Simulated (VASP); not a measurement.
# NaMgF3: single point with LDA

The system is NaMgF3.

```
Na Mg F
1.0
     3.95084    0.00000    0.00000
     0.00000    3.95084    0.00000
     0.00000    0.00000    3.95084
Na Mg F
1 1 3
Direct
  0.00000 0.00000 0.00000
  0.41946 0.41946 0.50000
  0.50000 0.50000 0.00000
  0.50000 0.00000 0.50000
  0.00000 0.50000 0.50000
```

The cell comes from a database or a generator and needn't be the stable form of this composition.

The cell isn't the ideal one: atom 2 (Mg) moved by (-0.450, +0.000) A along [1 1 0] and z.

```
Program             : VASP 6.6.1
Task                : single point
Functional          : LDA
Potentials or basis : VASP PAW LDA potentials, release 64 (Na_pv, Mg, F)
Cutoff              : 520 eV
k mesh              : 6 × 6 × 6
Occupations         : gaussian, width 0.05 eV
Spin                : no spin polarisation
```

| Quantity | Value |
| --- | --- |
| Pressure | 1.6 GPa |
| Largest force | 5.658 eV/Å |
| Band gap on the k mesh | 5.46 eV, indirect (least direct gap 5.88 eV) |

Forces on the atoms (eV/Å):
```
Na  -0.340 -0.340  0.000
Mg   4.000  4.000  0.000
F   -0.364 -0.364  0.000
F    0.274 -3.571  0.000
F   -3.571  0.274  0.000
```

Stress tensor (GPa, compression positive):
```
 6.49 -5.21  0.00
-5.21  6.49  0.00
 0.00  0.00 -8.23
```

Levels at points of the mesh, in eV from the valence-band top:
```csv
k point,band 11,band 12,band 13,band 14,band 15,band 16,band 17,band 18,band 19,band 20
"(0.00, 0.00, 0.00)",-0.85,-0.79,-0.49,-0.47,-0.42,5.46,12.20,12.81,12.98,14.53
"(0.50, 0.00, 0.00)",-1.26,-1.23,-0.89,-0.61,-0.44,8.27,8.92,13.60,14.14,14.30
"(0.00, 0.00, 0.50)",-1.11,-0.91,-0.84,-0.82,-0.70,8.43,8.78,13.65,14.14,14.39
"(0.50, 0.50, 0.00)",-1.21,-1.18,-1.15,-1.04,-0.23,9.76,10.68,10.77,12.15,14.29
"(0.00, 0.50, 0.50)",-1.44,-1.25,-0.96,-0.87,-0.03,9.88,10.49,10.75,12.38,14.54
"(0.50, 0.50, 0.50)",-1.13,-0.93,-0.22,-0.03,0.00,9.65,12.06,12.19,12.41,12.70
```

Run time: 59 s on 1 thread of AMD EPYC 7R13 Processor (Zen 3), on a shared host, peak memory 0.16 GiB.

Caveat: forces of over 1 eV/Å show positions far from the minimum, so gaps and moduli don't describe the material at rest. A k mesh can miss the band edges.
